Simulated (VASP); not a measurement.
# TaTi3 (I4/mmm) in VASP: a series of runs

The runs below take TaTi3 through single point, with PBEsol.

All numbers are computed with VASP 6.6.1; they aren't measurements. Logs are shortened: lines on timing, memory, paths and dates and some standing lists are left out, and cuts for length are marked.

## 1. The cell of the first run

Symmetry: I4/mmm, No. 139, tetragonal system. The conventional cell has a = 3.914 Å, b = 3.914 Å, c = 8.616 Å, α = 90.00°, β = 90.00°, γ = 90.00°. Within 3.6 Å of Ta (site symmetry 4/mmm) lie 12 Ti at 2.77 to 2.91 Å. Within 3.6 Å of Ti (site symmetry 4/mmm) lie 4 Ta at 2.77 Å and 8 Ti at 2.91 Å. Ti (site symmetry -4m2) has 8 Ti at 2.77 to 2.91 Å and 4 Ta at 2.91 Å within 3.6 Å.

## 2. Single point, PBEsol (16.50 Å³/atom)

INCAR reads:

```
SYSTEM = TaTi3
ALGO     = Fast           ! electronic algorithm
EDIFF    = 1E-6           ! SCF threshold, eV
ENCUT    = 520            ! plane-wave cutoff, eV
GGA      = PS             ! functional
ISIF     = 2              ! what is computed and relaxed
ISMEAR   = -1             ! smearing method
LASPH    = .TRUE.         ! aspherical terms in the spheres
LCHARG   = .FALSE.        ! write CHGCAR
LREAL    = .FALSE.        ! projectors in reciprocal space
LWAVE    = .FALSE.        ! write WAVECAR
NBANDS   = 32             ! bands
NELM     = 80             ! most SCF steps
PREC     = Accurate       ! precision mode
SIGMA    = 0.05           ! smearing width, eV
```

KPOINTS reads:

```
k-points
0
G
  9 9 9
  0 0 0
```

POSCAR reads:

```
TaTi3
1.0
   -1.9570808011      1.9570808011      4.3081834614
    1.9570808011     -1.9570808011      4.3081834614
    1.9570808011      1.9570808011     -4.3081834614
Ta Ti
1 3
Direct
    0.0000000000      0.0000000000      0.0000000000
    0.5000000000      0.5000000000      0.0000000000
    0.2500000000      0.7500000000      0.5000000000
    0.7500000000      0.2500000000      0.5000000000
```

Potentials or basis: VASP PAW PBE potentials, release 64 (Ta_pv, Ti_sv).

The run is started by

```sh
cat potpaw_PBE.64/Ta_pv/POTCAR potpaw_PBE.64/Ti_sv/POTCAR > POTCAR
mpirun -np 1 vasp_std > vasp.out
```

OUTCAR:

```text
SYSTEM = TaTi3
   EDIFF = 1E-6
   ENCUT = 520
   GGA = PS
   ISIF = 2
   ISMEAR = -1
   LASPH = .TRUE.
   LREAL = .FALSE.
   NELM = 80
   PREC = Accurate

 ion  position               nearest neighbor table
   1  0.000  0.000  0.000-   2 2.77   2 2.77   2 2.77   2 2.77   4 2.91   3 2.91   4 2.91   3 2.91
                             4 2.91   4 2.91   3 2.91   3 2.91
   2  0.500  0.500  0.000-   1 2.77   1 2.77   1 2.77   1 2.77   4 2.91   3 2.91   4 2.91   4 2.91
                             3 2.91   3 2.91   4 2.91   3 2.91
   3  0.250  0.750  0.500-   4 2.77   4 2.77   4 2.77   4 2.77   2 2.91   1 2.91   2 2.91   2 2.91
                             1 2.91   1 2.91   2 2.91   1 2.91
   4  0.750  0.250  0.500-   3 2.77   3 2.77   3 2.77   3 2.77   2 2.91   1 2.91   2 2.91   1 2.91
                             2 2.91   2 2.91   1 2.91   1 2.91

  LATTYP: Found a body centered tetragonal cell.
 ALAT       =     3.9141616022
 C/A-ratio  =     2.2013314213

  Lattice vectors:

 A1 = (  -1.9570808011,   1.9570808011,   4.3081834614)
 A2 = (   1.9570808011,  -1.9570808011,   4.3081834614)
 A3 = (   1.9570808011,   1.9570808011,  -4.3081834614)

Analysis of symmetry for initial positions (statically):
=====================================================================
 Subroutine PRICEL returns:
 Original cell was already a primitive cell.

 Routine SETGRP: Setting up the symmetry group for a
 body centered tetragonal supercell.

 Subroutine GETGRP returns: Found 16 space group operations
 (whereof 16 operations were pure point group operations)
 out of a pool of 16 trial point group operations.

The static configuration has the point symmetry D_4h.

Analysis of symmetry for dynamics (positions and initial velocities):
=====================================================================
 Subroutine PRICEL returns:
 Original cell was already a primitive cell.

 Routine SETGRP: Setting up the symmetry group for a
 body centered tetragonal supercell.

 Subroutine GETGRP returns: Found 16 space group operations
 (whereof 16 operations were pure point group operations)
 out of a pool of 16 trial point group operations.

The dynamic configuration has the point symmetry D_4h.

 Subroutine INISYM returns: Found 16 space group operations
 (whereof 16 operations are pure point group operations),
 and found     1 'primitive' translations

----------------------------------------------------------------------------------------

[... 92 lines left out ...]
   LSORBIT =      F    spin-orbit coupling
   LASPH  =      T    aspherical Exc in radial PAW
   ENCUT  =  520.0 eV  38.22 Ry    6.18 a.u.   9.52  9.52  9.52*2*pi/ulx,y,z
   NELM   =     80;   NELMIN=  2; NELMDL= -5     # of ELM steps
   EDIFF  = 0.1E-05   stopping-criterion for ELM
   LREAL  =      F    real-space projection
   EDIFFG = 0.1E-04   stopping-criterion for IOM
   NSW    =      0    number of steps for IOM
   IBRION =     -1    ionic relax: 0-MD 1-quasi-New 2-CG
   NFREE  =      0    steps in history (QN), initial steepest desc. (CG)
   ISIF   =      2    stress and relaxation
   ISYM   =      2    0-nonsym 1-usesym 2-fastsym
   POTIM  = 0.5000    time-step for ionic-motion
   TEBEG  =    0.0;   TEEND  =   0.0 temperature during run
   PSTRESS=    0.0 pullay stress
   NELECT =      47.0000    total number of electrons
   NUPDOWN=      -1.0000    fix difference up-down
   EMIN   =  10.00;   EMAX   =-10.00  energy-range for DOS
   EFERMI =   0.00;   METHOD = LEGACY
   ISMEAR =    -1;   SIGMA  =   0.05  broadening in eV -4-tet -1-fermi 0-gaus
   EFERMI_NEDOS =   21; number of points for ismear=-14 and -15
   IALGO  =     68    algorithm
   IMIX   =      4    mixing-type and parameters
     AMIX     =   0.40;   BMIX     =  1.00
     AMIX_MAG =   1.60;   BMIX_MAG =  1.00
  volume/ion in A,a.u.               =      16.50       111.35
  Fermi-wavevector in a.u.,A,eV,Ry     =   1.461897  2.762585 29.077608  2.137144
  Thomas-Fermi vector in A             =   2.578175
   LORBIT       =      0    0 simple, 1 ext, 2 COOP (PROOUT), +10 PAW based schemes
   GGA     = PS    functional components
   LHFCALC =     F    Hartree Fock is set to
   AEXX    =    0.0000 exact exchange contribution
   IVDW    =     0    specifies the selected vdW correction
   LEPSILON=     F    determine dielectric tensor
   LRPA    =     F    only Hartree local field effects (RPA)
 non-spin polarized calculation
 RMM-DIIS sequential band-by-band and
  energy-cutoff  :      520.00
  volume of cell :       66.00
 maximum number of plane-waves:      1797
 NGX is ok and might be reduce to    40
   NGX = 19   NGY = 19   NGZ = 19

 number of electron      47.0000006 magnetization

 Free energy of the ion-electron system (eV)
  ---------------------------------------------------
  ext. energy  EPLUGINS =         0.00000000
  ---------------------------------------------------
  free energy    TOTEN  =       -37.19897418 eV

  energy without entropy =      -37.14548195  energy(sigma->0) =      -37.17222807

 E-fermi :   8.0546     XC(G=0): -12.2274

 val. band max:        8.0516626657   @ k =  -0.2222  -0.2222   0.1111
 cond. band min:       8.0650063096   @ k =   0.2222   0.2222   0.1111
 fundamental gap:      0.0133436440
 Fermi energy:         8.0546241324

 k-point     1 :       0.0000    0.0000    0.0000
  band No.  band energies     occupation
      1     -48.2761      2.00000
      2     -48.1086      2.00000
      3     -48.0938      2.00000
      4     -25.8072      2.00000
      5     -25.8072      2.00000
      6     -25.7878      2.00000
[... 829 lines left out ...]
     31      10.1847      0.00000
     32      10.8902      0.00000

 [... further k-points ...]
[... 5 lines left out ...]
  --------------------------------------------------------------------------------------
  -------------------------------------------------------------------------------------
  Total        1.3538779      1.3538779      1.3479561      0.0000000      0.0000000      0.0000000
  in kB       32.8638456     32.8638456     32.7201005      0.0000000      0.0000000      0.0000000
  external PRESSURE =      32.8159306 kB  Pullay stress =       0.0000000 kB

 VOLUME and BASIS-vectors are now :
 -----------------------------------------------------------------------------
  energy-cutoff  :      520.00
  volume of cell :       66.00
      direct lattice vectors                 reciprocal lattice vectors
    -1.957080801  1.957080801  4.308183461     0.000000000  0.255482553  0.116058196
     1.957080801 -1.957080801  4.308183461     0.255482553  0.000000000  0.116058196
     1.957080801  1.957080801 -4.308183461     0.255482553  0.255482553  0.000000000

 POSITION                                       TOTAL-FORCE (eV/Angst)
 -----------------------------------------------------------------------------------
      0.00000      0.00000      0.00000        -0.000000      0.000000     -0.000000
      0.00000      0.00000      4.30818        -0.000000      0.000000     -0.000000
      1.95708      0.00000      2.15409         0.000000     -0.000000     -0.000000
      0.00000      1.95708      2.15409        -0.000000      0.000000      0.000000
 -----------------------------------------------------------------------------------
    total drift:                               -0.000000     -0.000000      0.000000

  FREE ENERGIE OF THE ION-ELECTRON SYSTEM (eV)
  ---------------------------------------------------
  free  energy   TOTEN  =       -37.1989741789 eV

  energy  without entropy=      -37.1454819526  energy(sigma->0) =      -37.17222807
```

OSZICAR:

```text
N       E                     dE             d eps       ncg     rms          rms(c)
DAV:   1     0.588308449849E+03    0.58831E+03   -0.23728E+04  4808   0.177E+03
DAV:   2     0.249523218191E+02   -0.56336E+03   -0.54817E+03  4864   0.538E+02
DAV:   3    -0.358254485886E+02   -0.60778E+02   -0.57882E+02  8336   0.150E+02
[... 26 lines left out ...]
RMM:  30    -0.371989694817E+02   -0.20680E-05   -0.28691E-05  6964   0.219E-02    0.102E-03
RMM:  31    -0.371989712105E+02   -0.17288E-05   -0.19902E-05  6001   0.169E-02    0.317E-03
RMM:  32    -0.371989724955E+02   -0.12850E-05   -0.15216E-05  5610   0.140E-02    0.413E-03
RMM:  33    -0.371989734771E+02   -0.98159E-06   -0.12171E-05  5067   0.120E-02    0.389E-03
RMM:  34    -0.371989741789E+02   -0.70180E-06   -0.92801E-06  5090   0.105E-02
   1 F= -.37198974E+02 E0= -.37172228E+02  d E =-.534922E-01
```

stdout:

```text
POSCAR found type information on POSCAR TaTi
 POSCAR found :  2 types and       4 ions
 scaLAPACK will be used
 -----------------------------------------------------------------------------
|                                                                             |
|                                                                             |
|     You enforced a specific xc type in the INCAR file but a different       |
|     I HOPE YOU KNOW WHAT YOU ARE DOING!                                     |
|                                                                             |
 -----------------------------------------------------------------------------

 LDA part: xc-table for (Slater+PW92), standard interpolation
 POSCAR, INCAR and KPOINTS ok, starting setup
 FFT: planning ... GRIDC
 FFT: planning ... GRID_SOFT
 FFT: planning ... GRID
 WAVECAR not read
 entering main loop
WARNING in EDDRMM: call to ZHEGV failed, returncode =   8  4      8
WARNING in EDDRMM: call to ZHEGV failed, returncode =   6  3     16
WARNING in EDDRMM: call to ZHEGV failed, returncode =   8  4     13
WARNING in EDDRMM: call to ZHEGV failed, returncode =   8  4     27
WARNING in EDDRMM: call to ZHEGV failed, returncode =   6  3     15
WARNING in EDDRMM: call to ZHEGV failed, returncode =   6  3     29
WARNING in EDDRMM: call to ZHEGV failed, returncode =   6  3     16
WARNING in EDDRMM: call to ZHEGV failed, returncode =   8  4     16
WARNING in EDDRMM: call to ZHEGV failed, returncode =   6  3     11
WARNING in EDDRMM: call to ZHEGV failed, returncode =   8  4     31
```

Wall time 5.2 min (1 thread of Intel Xeon 6975P-C (Granite Rapids), shared host); peak memory 0.34 GiB.

What came out:

- Free energy: -37.1990 eV
- Pressure: 3.3 GPa
- Band gap on the k mesh: zero (an odd number of electrons rules out a gap without spin polarisation)

Caveat: the cell stands under pressure; the PAW data sets were made with another functional, which shifts forces and pressure a little; spin-orbit coupling is left out, which moves the levels of the heavy elements.

## 3. Single point, PBEsol (16.85 Å³/atom)

This run uses another cell than the first one, of 16.85 Å³/atom.

INCAR reads:

```
PREC     = Accurate       # precision mode
ENCUT    = 520            # plane-wave cutoff, eV
EDIFF    = 1E-7           # SCF threshold, eV
ISMEAR   = -1             # smearing method
SIGMA    = 0.05           # smearing width, eV
LREAL    = F              # projectors in reciprocal space
LASPH    = T              # aspherical terms in the spheres
NELM     = 60             # most SCF steps
ALGO     = Fast           # electronic algorithm
ISIF     = 2              # what is computed and relaxed
LWAVE    = F              # write WAVECAR
LCHARG   = T              # write CHGCAR
GGA      = PS             # functional
LELF     = T              # ELF
LVHAR    = T            
NBANDS   = 32             # bands
```

KPOINTS reads:

```
regular mesh
0
Gamma
  9 9 9
```

POSCAR reads:

```
TaTi3
1.0
   -1.9708635144      1.9708635144      4.3385237812
    1.9708635144     -1.9708635144      4.3385237812
    1.9708635144      1.9708635144     -4.3385237812
Ta Ti
1 3
Direct
    0.0000000000      0.0000000000      0.0000000000
    0.5000000000      0.5000000000      0.0000000000
    0.2500000000      0.7500000000      0.5000000000
    0.7500000000      0.2500000000      0.5000000000
```

Potentials or basis: VASP PAW PBE potentials, release 64 (Ta_pv, Ti_sv).

The run is started by

```sh
cat potpaw_PBE.64/Ta_pv/POTCAR potpaw_PBE.64/Ti_sv/POTCAR > POTCAR
mpirun -np 1 vasp_std > vasp.out
```

OUTCAR:

```text
PREC = Accurate
   ENCUT = 520
   EDIFF = 1E-7
   ISMEAR = -1
   LREAL = F
   LASPH = T
   NELM = 60
   ISIF = 2
   GGA = PS

 ion  position               nearest neighbor table
   1  0.000  0.000  0.000-   2 2.79   2 2.79   2 2.79   2 2.79   4 2.93   3 2.93   4 2.93   3 2.93
                             4 2.93   4 2.93   3 2.93   3 2.93
   2  0.500  0.500  0.000-   1 2.79   1 2.79   1 2.79   1 2.79
   3  0.250  0.750  0.500-   4 2.79   4 2.79   4 2.79   4 2.79   1 2.93   1 2.93   1 2.93   1 2.93

   4  0.750  0.250  0.500-   3 2.79   3 2.79   3 2.79   3 2.79   1 2.93   1 2.93   1 2.93   1 2.93

  LATTYP: Found a body centered tetragonal cell.
 ALAT       =     3.9417270288
 C/A-ratio  =     2.2013314212

  Lattice vectors:

 A1 = (  -1.9708635144,   1.9708635144,   4.3385237812)
 A2 = (   1.9708635144,  -1.9708635144,   4.3385237812)
 A3 = (   1.9708635144,   1.9708635144,  -4.3385237812)

Analysis of symmetry for initial positions (statically):
=====================================================================
 Subroutine PRICEL returns:
 Original cell was already a primitive cell.

 Routine SETGRP: Setting up the symmetry group for a
 body centered tetragonal supercell.

 Subroutine GETGRP returns: Found 16 space group operations
 (whereof 16 operations were pure point group operations)
 out of a pool of 16 trial point group operations.

The static configuration has the point symmetry D_4h.

Analysis of symmetry for dynamics (positions and initial velocities):
=====================================================================
 Subroutine PRICEL returns:
 Original cell was already a primitive cell.

 Routine SETGRP: Setting up the symmetry group for a
 body centered tetragonal supercell.

 Subroutine GETGRP returns: Found 16 space group operations
 (whereof 16 operations were pure point group operations)
 out of a pool of 16 trial point group operations.

[... 116 lines left out ...]
   NUPDOWN=      -1.0000    fix difference up-down
   EMIN   =  10.00;   EMAX   =-10.00  energy-range for DOS
   EFERMI =   0.00;   METHOD = LEGACY
   ISMEAR =    -1;   SIGMA  =   0.05  broadening in eV -4-tet -1-fermi 0-gaus
   EFERMI_NEDOS =   21; number of points for ismear=-14 and -15
   IALGO  =     68    algorithm
   IMIX   =      4    mixing-type and parameters
     AMIX     =   0.40;   BMIX     =  1.00
     AMIX_MAG =   1.60;   BMIX_MAG =  1.00
  volume/ion in A,a.u.               =      16.85       113.72
  Fermi-wavevector in a.u.,A,eV,Ry     =   1.451674  2.743266 28.672337  2.107357
  Thomas-Fermi vector in A             =   2.569144
   LORBIT       =      0    0 simple, 1 ext, 2 COOP (PROOUT), +10 PAW based schemes
   GGA     = PS    functional components
   LHFCALC =     F    Hartree Fock is set to
   AEXX    =    0.0000 exact exchange contribution
   IVDW    =     0    specifies the selected vdW correction
   LEPSILON=     F    determine dielectric tensor
   LRPA    =     F    only Hartree local field effects (RPA)
 non-spin polarized calculation
 RMM-DIIS sequential band-by-band and
  energy-cutoff  :      520.00
  volume of cell :       67.41
 maximum number of plane-waves:      1840
   NGX = 19   NGY = 19   NGZ = 19

 number of electron      47.0000008 magnetization

 Free energy of the ion-electron system (eV)
  ---------------------------------------------------
  ext. energy  EPLUGINS =         0.00000000
  ---------------------------------------------------
  free energy    TOTEN  =       -37.21512706 eV

  energy without entropy =      -37.16030286  energy(sigma->0) =      -37.18771496

 E-fermi :   7.8358     XC(G=0): -12.1229

 val. band max:        7.8357297097   @ k =  -0.1111   0.3333   0.1111
 cond. band min:       7.8393137580   @ k =  -0.4444   0.4444   0.1111
 fundamental gap:      0.0035840483
 Fermi energy:         7.8358279545

 k-point     1 :       0.0000    0.0000    0.0000
  band No.  band energies     occupation
      1     -48.5349      2.00000
      2     -48.3813      2.00000
      3     -48.3644      2.00000
      4     -26.0583      2.00000
      5     -26.0583      2.00000
      6     -26.0341      2.00000
[... 829 lines left out ...]
     31       9.9254      0.00000
     32      10.6077      0.00000

 [... further k-points ...]
[... 5 lines left out ...]
  --------------------------------------------------------------------------------------
  -------------------------------------------------------------------------------------
  Total        0.1654538      0.1654538      0.0549266      0.0000000     -0.0000000      0.0000000
  in kB        3.9325321      3.9325321      1.3055035      0.0000000     -0.0000000      0.0000000
  external PRESSURE =       3.0568559 kB  Pullay stress =       0.0000000 kB

 VOLUME and BASIS-vectors are now :
 -----------------------------------------------------------------------------
  energy-cutoff  :      520.00
  volume of cell :       67.41
      direct lattice vectors                 reciprocal lattice vectors
    -1.970863514  1.970863514  4.338523781     0.000000000  0.253695904  0.115246574
     1.970863514 -1.970863514  4.338523781     0.253695904  0.000000000  0.115246574
     1.970863514  1.970863514 -4.338523781     0.253695904  0.253695904  0.000000000

 POSITION                                       TOTAL-FORCE (eV/Angst)
 -----------------------------------------------------------------------------------
      0.00000      0.00000      0.00000        -0.000000     -0.000000     -0.000000
      0.00000      0.00000      4.33852        -0.000000     -0.000000     -0.000000
      1.97086     -0.00000      2.16926        -0.000000      0.000000      0.000000
     -0.00000      1.97086      2.16926         0.000000      0.000000      0.000000
 -----------------------------------------------------------------------------------
    total drift:                               -0.000000     -0.000000      0.000000

  FREE ENERGIE OF THE ION-ELECTRON SYSTEM (eV)
  ---------------------------------------------------
  free  energy   TOTEN  =       -37.2151270619 eV

  energy  without entropy=      -37.1603028623  energy(sigma->0) =      -37.18771496
```

Wall time 7.3 min (1 thread of Intel Xeon 6975P-C (Granite Rapids), shared host); peak memory 0.34 GiB.

What came out:

```yaml
Free_energy: -37.2151 eV
Pressure: 0.3 GPa
Band_gap_on_the_k_mesh: zero (an odd number of electrons rules out a gap without spin polarisation)
```

Caveat: the PAW data sets were made with another functional, which shifts forces and pressure a little; spin-orbit coupling is left out, which moves the levels of the heavy elements.
